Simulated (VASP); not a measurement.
# Cu3Pd in VASP: further runs

Cu3Pd is run at these levels: LDA; tasks: single point, relaxation of cell and atoms.

All numbers are computed with VASP 6.6.1; they aren't measurements. Logs are shortened: lines on timing, memory, paths and dates and some standing lists are left out, and cuts for length are marked.

### Step 1. The cell of the first run

The structure is cubic, space group Pm-3m (No. 221). The conventional cell has a = 3.612 Å, b = 3.612 Å, c = 3.612 Å, α = 90.00°, β = 90.00°, γ = 90.00°. Within 3.4 Å of Cu (site symmetry 4/mmm) lie 8 Cu at 2.55 Å and 4 Pd at 2.55 Å. Within 3.4 Å of Pd (site symmetry m-3m) lie 12 Cu at 2.55 Å.

### Step 2. Single point, LDA

INCAR reads:

```
SYSTEM = Cu3Pd
PREC = Accurate
ENCUT = 520
EDIFF = 1E-6
ISMEAR = 1
SIGMA = 0.15
LREAL = .False.
LASPH = .True.
NELM = 80
ALGO = Fast
ISIF = 2
LWAVE = .False.
LCHARG = .False.
NBANDS = 30
```

KPOINTS reads:

```
regular mesh
0
Gamma
  10 10 10
  0 0 0
```

POSCAR reads:

```
Cu3Pd
1.0
    3.6115468431      0.0000000000      0.0000000000
    0.0000000000      3.6115468431      0.0000000000
    0.0000000000      0.0000000000      3.6115071981
Cu Pd
3 1
Direct
    0.0000000000      0.5000000000      0.5000000000
    0.5000000000      0.0000000000      0.5000000000
    0.5000000000      0.5000000000      0.0000000000
    0.0000000000      0.0000000000      0.0000000000
```

Potentials or basis: VASP PAW LDA potentials, release 64 (Cu, Pd).

Started as:

```bash
cat potpaw_LDA.64/Cu/POTCAR potpaw_LDA.64/Pd/POTCAR > POTCAR
mpirun -np 1 vasp_std > vasp.out
```

OUTCAR:

```text
SYSTEM = Cu3Pd
   PREC = Accurate
   ENCUT = 520
   EDIFF = 1E-6
   ISMEAR = 1
   LREAL = .False.
   LASPH = .True.
   NELM = 80
   ISIF = 2

 ion  position               nearest neighbor table
   1  0.000  0.500  0.500-   3 2.55   4 2.55   3 2.55   4 2.55   4 2.55   4 2.55   3 2.55   3 2.55
                             2 2.55   2 2.55   2 2.55   2 2.55
   2  0.500  0.000  0.500-   3 2.55   4 2.55   3 2.55   4 2.55   3 2.55   3 2.55   4 2.55   4 2.55
                             1 2.55   1 2.55   1 2.55   1 2.55
   3  0.500  0.500  0.000-   1 2.55   2 2.55   1 2.55   2 2.55   2 2.55   2 2.55   1 2.55   1 2.55
                             4 2.55   4 2.55   4 2.55   4 2.55
   4  0.000  0.000  0.000-   1 2.55   2 2.55   1 2.55   2 2.55   1 2.55   1 2.55   2 2.55   2 2.55
                             3 2.55   3 2.55   3 2.55   3 2.55

  LATTYP: Found a simple tetragonal cell.
 ALAT       =     3.6115468431
 C/A-ratio  =     0.9999890227

  Lattice vectors:

 A1 = (   3.6115468431,   0.0000000000,   0.0000000000)
 A2 = (   0.0000000000,   3.6115468431,   0.0000000000)
 A3 = (   0.0000000000,   0.0000000000,   3.6115071981)

Analysis of symmetry for initial positions (statically):
=====================================================================
 Subroutine PRICEL returns:
 Original cell was already a primitive cell.

 Routine SETGRP: Setting up the symmetry group for a
 simple tetragonal supercell.

 Subroutine GETGRP returns: Found 16 space group operations
 (whereof 16 operations were pure point group operations)
 out of a pool of 16 trial point group operations.

The static configuration has the point symmetry D_4h.

Analysis of symmetry for dynamics (positions and initial velocities):
=====================================================================
 Subroutine PRICEL returns:
 Original cell was already a primitive cell.

 Routine SETGRP: Setting up the symmetry group for a
 simple tetragonal supercell.

 Subroutine GETGRP returns: Found 16 space group operations
 (whereof 16 operations were pure point group operations)
 out of a pool of 16 trial point group operations.

The dynamic configuration has the point symmetry D_4h.

 Subroutine INISYM returns: Found 16 space group operations
 (whereof 16 operations are pure point group operations),
 and found     1 'primitive' translations

----------------------------------------------------------------------------------------

                                     Primitive cell

[... 90 lines left out ...]
   LSORBIT =      F    spin-orbit coupling
   LASPH  =      T    aspherical Exc in radial PAW
   ENCUT  =  520.0 eV  38.22 Ry    6.18 a.u.   6.72  6.72  6.72*2*pi/ulx,y,z
   NELM   =     80;   NELMIN=  2; NELMDL= -5     # of ELM steps
   EDIFF  = 0.1E-05   stopping-criterion for ELM
   LREAL  =      F    real-space projection
   EDIFFG = 0.1E-04   stopping-criterion for IOM
   NSW    =      0    number of steps for IOM
   IBRION =     -1    ionic relax: 0-MD 1-quasi-New 2-CG
   NFREE  =      0    steps in history (QN), initial steepest desc. (CG)
   ISIF   =      2    stress and relaxation
   ISYM   =      2    0-nonsym 1-usesym 2-fastsym
   POTIM  = 0.5000    time-step for ionic-motion
   TEBEG  =    0.0;   TEEND  =   0.0 temperature during run
   PSTRESS=    0.0 pullay stress
   NELECT =      43.0000    total number of electrons
   NUPDOWN=      -1.0000    fix difference up-down
   EMIN   =  10.00;   EMAX   =-10.00  energy-range for DOS
   EFERMI =   0.00;   METHOD = LEGACY
   ISMEAR =     1;   SIGMA  =   0.15  broadening in eV -4-tet -1-fermi 0-gaus
   EFERMI_NEDOS =   21; number of points for ismear=-14 and -15
   IALGO  =     68    algorithm
   IMIX   =      4    mixing-type and parameters
     AMIX     =   0.40;   BMIX     =  1.00
     AMIX_MAG =   1.60;   BMIX_MAG =  1.00
  volume/ion in A,a.u.               =      11.78        79.47
  Fermi-wavevector in a.u.,A,eV,Ry     =   1.588081  3.001038 34.313911  2.522001
  Thomas-Fermi vector in A             =   2.687140
   LORBIT       =      0    0 simple, 1 ext, 2 COOP (PROOUT), +10 PAW based schemes
   GGA     = CA    functional components
   LHFCALC =     F    Hartree Fock is set to
   AEXX    =    0.0000 exact exchange contribution
   IVDW    =     0    specifies the selected vdW correction
   LEPSILON=     F    determine dielectric tensor
   LRPA    =     F    only Hartree local field effects (RPA)
 non-spin polarized calculation
 RMM-DIIS sequential band-by-band and
 Methfessel and Paxton  Order N= 1 SIGMA  =   0.15
  energy-cutoff  :      520.00
  volume of cell :       47.11
 maximum number of plane-waves:      1328
 NGX is ok and might be reduce to    28
   NGX = 13   NGY = 13   NGZ = 13

 number of electron      42.9999927 magnetization

 Free energy of the ion-electron system (eV)
  ---------------------------------------------------
  ext. energy  EPLUGINS =         0.00000000
  ---------------------------------------------------
  free energy    TOTEN  =       -21.00940795 eV

  energy without entropy =      -21.00951889  energy(sigma->0) =      -21.00944493

 E-fermi :   8.7234     XC(G=0): -13.5894

 val. band max:        8.7163050414   @ k =   0.3000   0.1000   0.4000
 cond. band min:       8.7677894384   @ k =   0.5000   0.5000   0.2000
 fundamental gap:      0.0514843970
 Fermi energy:         8.7234032988

 k-point     1 :       0.0000    0.0000    0.0000
  band No.  band energies     occupation
      1      -0.3437      2.00000
      2       3.1575      2.00000
      3       3.1575      2.00000
      4       3.9424      2.00000
      5       3.9424      2.00000
      6       3.9424      2.00000
[... 781 lines left out ...]
     29      20.5336      0.00000
     30      20.9372      0.00000

 [... further k-points ...]
[... 5 lines left out ...]
  --------------------------------------------------------------------------------------
  -------------------------------------------------------------------------------------
  Total        0.2870892      0.2870892      0.2872267      0.0000000      0.0000000      0.0000000
  in kB        9.7645564      9.7645564      9.7692328      0.0000000      0.0000000      0.0000000
  external PRESSURE =       9.7661152 kB  Pullay stress =       0.0000000 kB

 VOLUME and BASIS-vectors are now :
 -----------------------------------------------------------------------------
  energy-cutoff  :      520.00
  volume of cell :       47.11
      direct lattice vectors                 reciprocal lattice vectors
     3.611546843  0.000000000  0.000000000     0.276889666  0.000000000  0.000000000
     0.000000000  3.611546843  0.000000000     0.000000000  0.276889666  0.000000000
     0.000000000  0.000000000  3.611507198     0.000000000  0.000000000  0.276892706

 POSITION                                       TOTAL-FORCE (eV/Angst)
 -----------------------------------------------------------------------------------
      0.00000      1.80577      1.80575         0.000000      0.000000      0.000000
      1.80577      0.00000      1.80575         0.000000      0.000000      0.000000
      1.80577      1.80577      0.00000         0.000000      0.000000      0.000000
      0.00000      0.00000      0.00000         0.000000      0.000000      0.000000
 -----------------------------------------------------------------------------------
    total drift:                                0.000000      0.000000      0.000000

  FREE ENERGIE OF THE ION-ELECTRON SYSTEM (eV)
  ---------------------------------------------------
  free  energy   TOTEN  =       -21.0094079520 eV

  energy  without entropy=      -21.0095188862  energy(sigma->0) =      -21.00944493
```

stdout:

```text
POSCAR found type information on POSCAR CuPd
 POSCAR found :  2 types and       4 ions
 scaLAPACK will be used
 LDA part: xc-table for (Slater(with rela. corr.)+CA(PZ))
 , standard interpolation
 POSCAR, INCAR and KPOINTS ok, starting setup
 FFT: planning ... GRIDC
 FFT: planning ... GRID_SOFT
 FFT: planning ... GRID
 WAVECAR not read
 entering main loop
WARNING in EDDRMM: call to ZHEGV failed, returncode =   6  3     30
```

It took 82 s on 1 thread of Intel Xeon 6975P-C (Granite Rapids), shared host; peak memory 0.26 GiB.

Results:

- Free energy: -21.0094 eV
- Pressure: 1.0 GPa
- Band gap on the k mesh: zero (an odd number of electrons rules out a gap without spin polarisation)

### Step 3. Relaxation of cell and atoms, LDA

INCAR reads:

```
SYSTEM = Cu3Pd
PREC = Accurate ; ENCUT = 600
EDIFF = 1E-6 ; ISMEAR = 1
SIGMA = 0.15 ; LREAL = .FALSE.
LASPH = .TRUE. ; NELM = 100
ALGO = Fast ; ISIF = 3
LWAVE = .FALSE. ; LCHARG = .FALSE.
GGA = CA ; IBRION = 2
NSW = 80 ; EDIFFG = -0.001
```

KPOINTS reads:

```
regular mesh
0
G
  10 10 10
  0 0 0
```

POSCAR reads:

```
Cu3Pd
1.0
    3.6125267156      0.0000000000      0.0000000000
    0.0000000000      3.6125267156      0.0000000000
    0.0000000000      0.0000000000      3.6104132558
Cu Pd
3 1
Direct
    0.0000000000      0.5000000000      0.5000000000
    0.5000000000      0.0000000000      0.5000000000
    0.5000000000      0.5000000000      0.0000000000
    0.0000000000      0.0000000000      0.0000000000
```

Potentials or basis: VASP PAW LDA potentials, release 64 (Cu, Pd).

Started as:

```bash
cat potpaw_LDA.64/Cu/POTCAR potpaw_LDA.64/Pd/POTCAR > POTCAR
mpirun -np 1 vasp_std > vasp.out
```

OUTCAR:

```text
SYSTEM = Cu3Pd
   PREC = Accurate
   ENCUT = 600
   EDIFF = 1E-6
   ISMEAR = 1
   LREAL = .FALSE.
   LASPH = .TRUE.
   NELM = 100
   ISIF = 3
   GGA = CA
   IBRION = 2
   NSW = 80
   EDIFFG = -0.001

 ion  position               nearest neighbor table
   1  0.000  0.500  0.500-   3 2.55   4 2.55   3 2.55   4 2.55   4 2.55   4 2.55   3 2.55   3 2.55
                             2 2.55   2 2.55   2 2.55   2 2.55
   2  0.500  0.000  0.500-   3 2.55   4 2.55   3 2.55   4 2.55   3 2.55   3 2.55   4 2.55   4 2.55
                             1 2.55   1 2.55   1 2.55   1 2.55
   3  0.500  0.500  0.000-   1 2.55   2 2.55   1 2.55   2 2.55   2 2.55   2 2.55   1 2.55   1 2.55
                             4 2.55   4 2.55   4 2.55   4 2.55
   4  0.000  0.000  0.000-   1 2.55   2 2.55   1 2.55   2 2.55   1 2.55   1 2.55   2 2.55   2 2.55
                             3 2.55   3 2.55   3 2.55   3 2.55

  LATTYP: Found a simple tetragonal cell.
 ALAT       =     3.6125267156
 C/A-ratio  =     0.9994149636

  Lattice vectors:

 A1 = (   3.6125267156,   0.0000000000,   0.0000000000)
 A2 = (   0.0000000000,   3.6125267156,   0.0000000000)
 A3 = (   0.0000000000,   0.0000000000,   3.6104132558)

Analysis of symmetry for initial positions (statically):
=====================================================================
[... 189 lines left out ...]
  external PRESSURE =       7.2191745 kB  Pullay stress =       0.0000000 kB
[... 95 lines left out ...]
  FREE ENERGIE OF THE ION-ELECTRON SYSTEM (eV)
  ---------------------------------------------------
  free  energy   TOTEN  =       -21.0099735982 eV

  energy  without entropy=      -21.0100599049  energy(sigma->0) =      -21.01000237

[... ionic steps 4 to 10 ...]

--------------------------------------- Ionic step       11  -------------------------------------------

 number of electron      42.9999977 magnetization

------------------------ aborting loop because EDIFF is reached ----------------------------------------
[... 71 lines left out ...]
--------------------------------------- Ionic step       13  -------------------------------------------

 number of electron      42.9999977 magnetization

 Free energy of the ion-electron system (eV)
  ---------------------------------------------------
  ext. energy  EPLUGINS =         0.00000000
  ---------------------------------------------------
  free energy    TOTEN  =       -21.00997557 eV

  energy without entropy =      -21.01006227  energy(sigma->0) =      -21.01000447

 E-fermi :   8.6641     XC(G=0): -13.5654

 val. band max:        8.6564487921   @ k =   0.4000   0.3000   0.1000
 cond. band min:       8.7088210403   @ k =   0.5000   0.2000   0.5000
 fundamental gap:      0.0523722482
 Fermi energy:         8.6641134217

 k-point     1 :       0.0000    0.0000    0.0000
  band No.  band energies     occupation
      1      -0.3708      2.00000
      2       3.1291      2.00000
      3       3.1291      2.00000
      4       3.9094      2.00000
      5       3.9094      2.00000
      6       3.9095      2.00000
[... 661 lines left out ...]
     24      12.4123      0.00000
     25      17.4830      0.00000

 [... further k-points ...]
[... 5 lines left out ...]
  --------------------------------------------------------------------------------------
  -------------------------------------------------------------------------------------
  Total       -0.0025396     -0.0025396     -0.0002900      0.0000000     -0.0000000      0.0000000
  in kB       -0.0860354     -0.0860354     -0.0098232      0.0000000     -0.0000000      0.0000000
  external PRESSURE =      -0.0606313 kB  Pullay stress =       0.0000000 kB
[... 19 lines left out ...]
  FREE ENERGIE OF THE ION-ELECTRON SYSTEM (eV)
  ---------------------------------------------------
  free  energy   TOTEN  =       -21.0099755750 eV

  energy  without entropy=      -21.0100622664  energy(sigma->0) =      -21.01000447

 reached required accuracy - stopping structural energy minimisation
```

OSZICAR:

```text
N       E                     dE             d eps       ncg     rms          rms(c)
DAV:   1     0.355663413472E+03    0.35566E+03   -0.21491E+04  6460   0.317E+03
DAV:   2     0.114306609363E+02   -0.34423E+03   -0.33741E+03  6314   0.480E+02
DAV:   3    -0.233529171706E+02   -0.34784E+02   -0.33454E+02  8316   0.196E+02
[... 80 lines left out ...]
RMM:   2    -0.210099755203E+02   -0.52842E-08   -0.90630E-08  3104   0.489E-03
  12 F= -.21009976E+02 E0= -.21010004E+02  d E =-.360897E-07
       N       E                     dE             d eps       ncg     rms          rms(c)
DAV:   1    -0.210099755737E+02   -0.58594E-07   -0.31441E-07  3233   0.144E-02    0.972E-04
RMM:   2    -0.210099755750E+02   -0.12988E-08   -0.18326E-07  3142   0.764E-03
  13 F= -.21009976E+02 E0= -.21010004E+02  d E =-.906984E-07
```

It took 5.8 min on 1 thread of Intel Xeon 6975P-C (Granite Rapids), shared host; peak memory 0.28 GiB.

What came out:

```yaml
Free_energy: -21.0100 eV
Relaxed_volume: 11.82 Å³/atom
Relaxed_cell: a = 3.616 Å, b = 3.616 Å, c = 3.616 Å, α = 90.00°, β = 90.00°, γ = 90.00°
Space_group_after_relaxing_to_0.1_Å: Pm-3m (No. 221)
Energy_gained_by_relaxing: 0.1 meV/atom
Ionic_steps: 13
Pressure_after_relaxing: 0.0 GPa
Band_gap_on_the_k_mesh: zero (an odd number of electrons rules out a gap without spin polarisation)
```

The path:
```
step  energy change (eV)  largest force (eV/Å)  pressure (GPa)  volume (Å³)
   1              0.0000                0.0000            0.72        47.12
   2              0.0002                0.0000           -1.01        47.48
   3             -0.0004                0.0000           -0.03        47.29
   4             -0.0004                0.0000            0.05        47.29
   5             -0.0004                0.0000            0.12        47.29
   6             -0.0004                0.0000           -0.01        47.29
   7             -0.0004                0.0000           -0.20        47.29
   8             -0.0004                0.0000           -0.18        47.29
   9             -0.0004                0.0000            0.10        47.29
  10             -0.0004                0.0000            0.03        47.29
  11             -0.0004                0.0000           -0.07        47.29
  12             -0.0004                0.0000           -0.04        47.29
  13             -0.0004                0.0000           -0.01        47.29
```

Final structure:
```
Cu Pd
1.0
     3.61629    0.00000    0.00000
     0.00000    3.61629    0.00000
     0.00000    0.00000    3.61637
Cu Pd
3 1
Direct
  0.00000 0.50000 0.50000
  0.50000 0.00000 0.50000
  0.50000 0.50000 0.00000
  0.00000 0.00000 0.00000
```
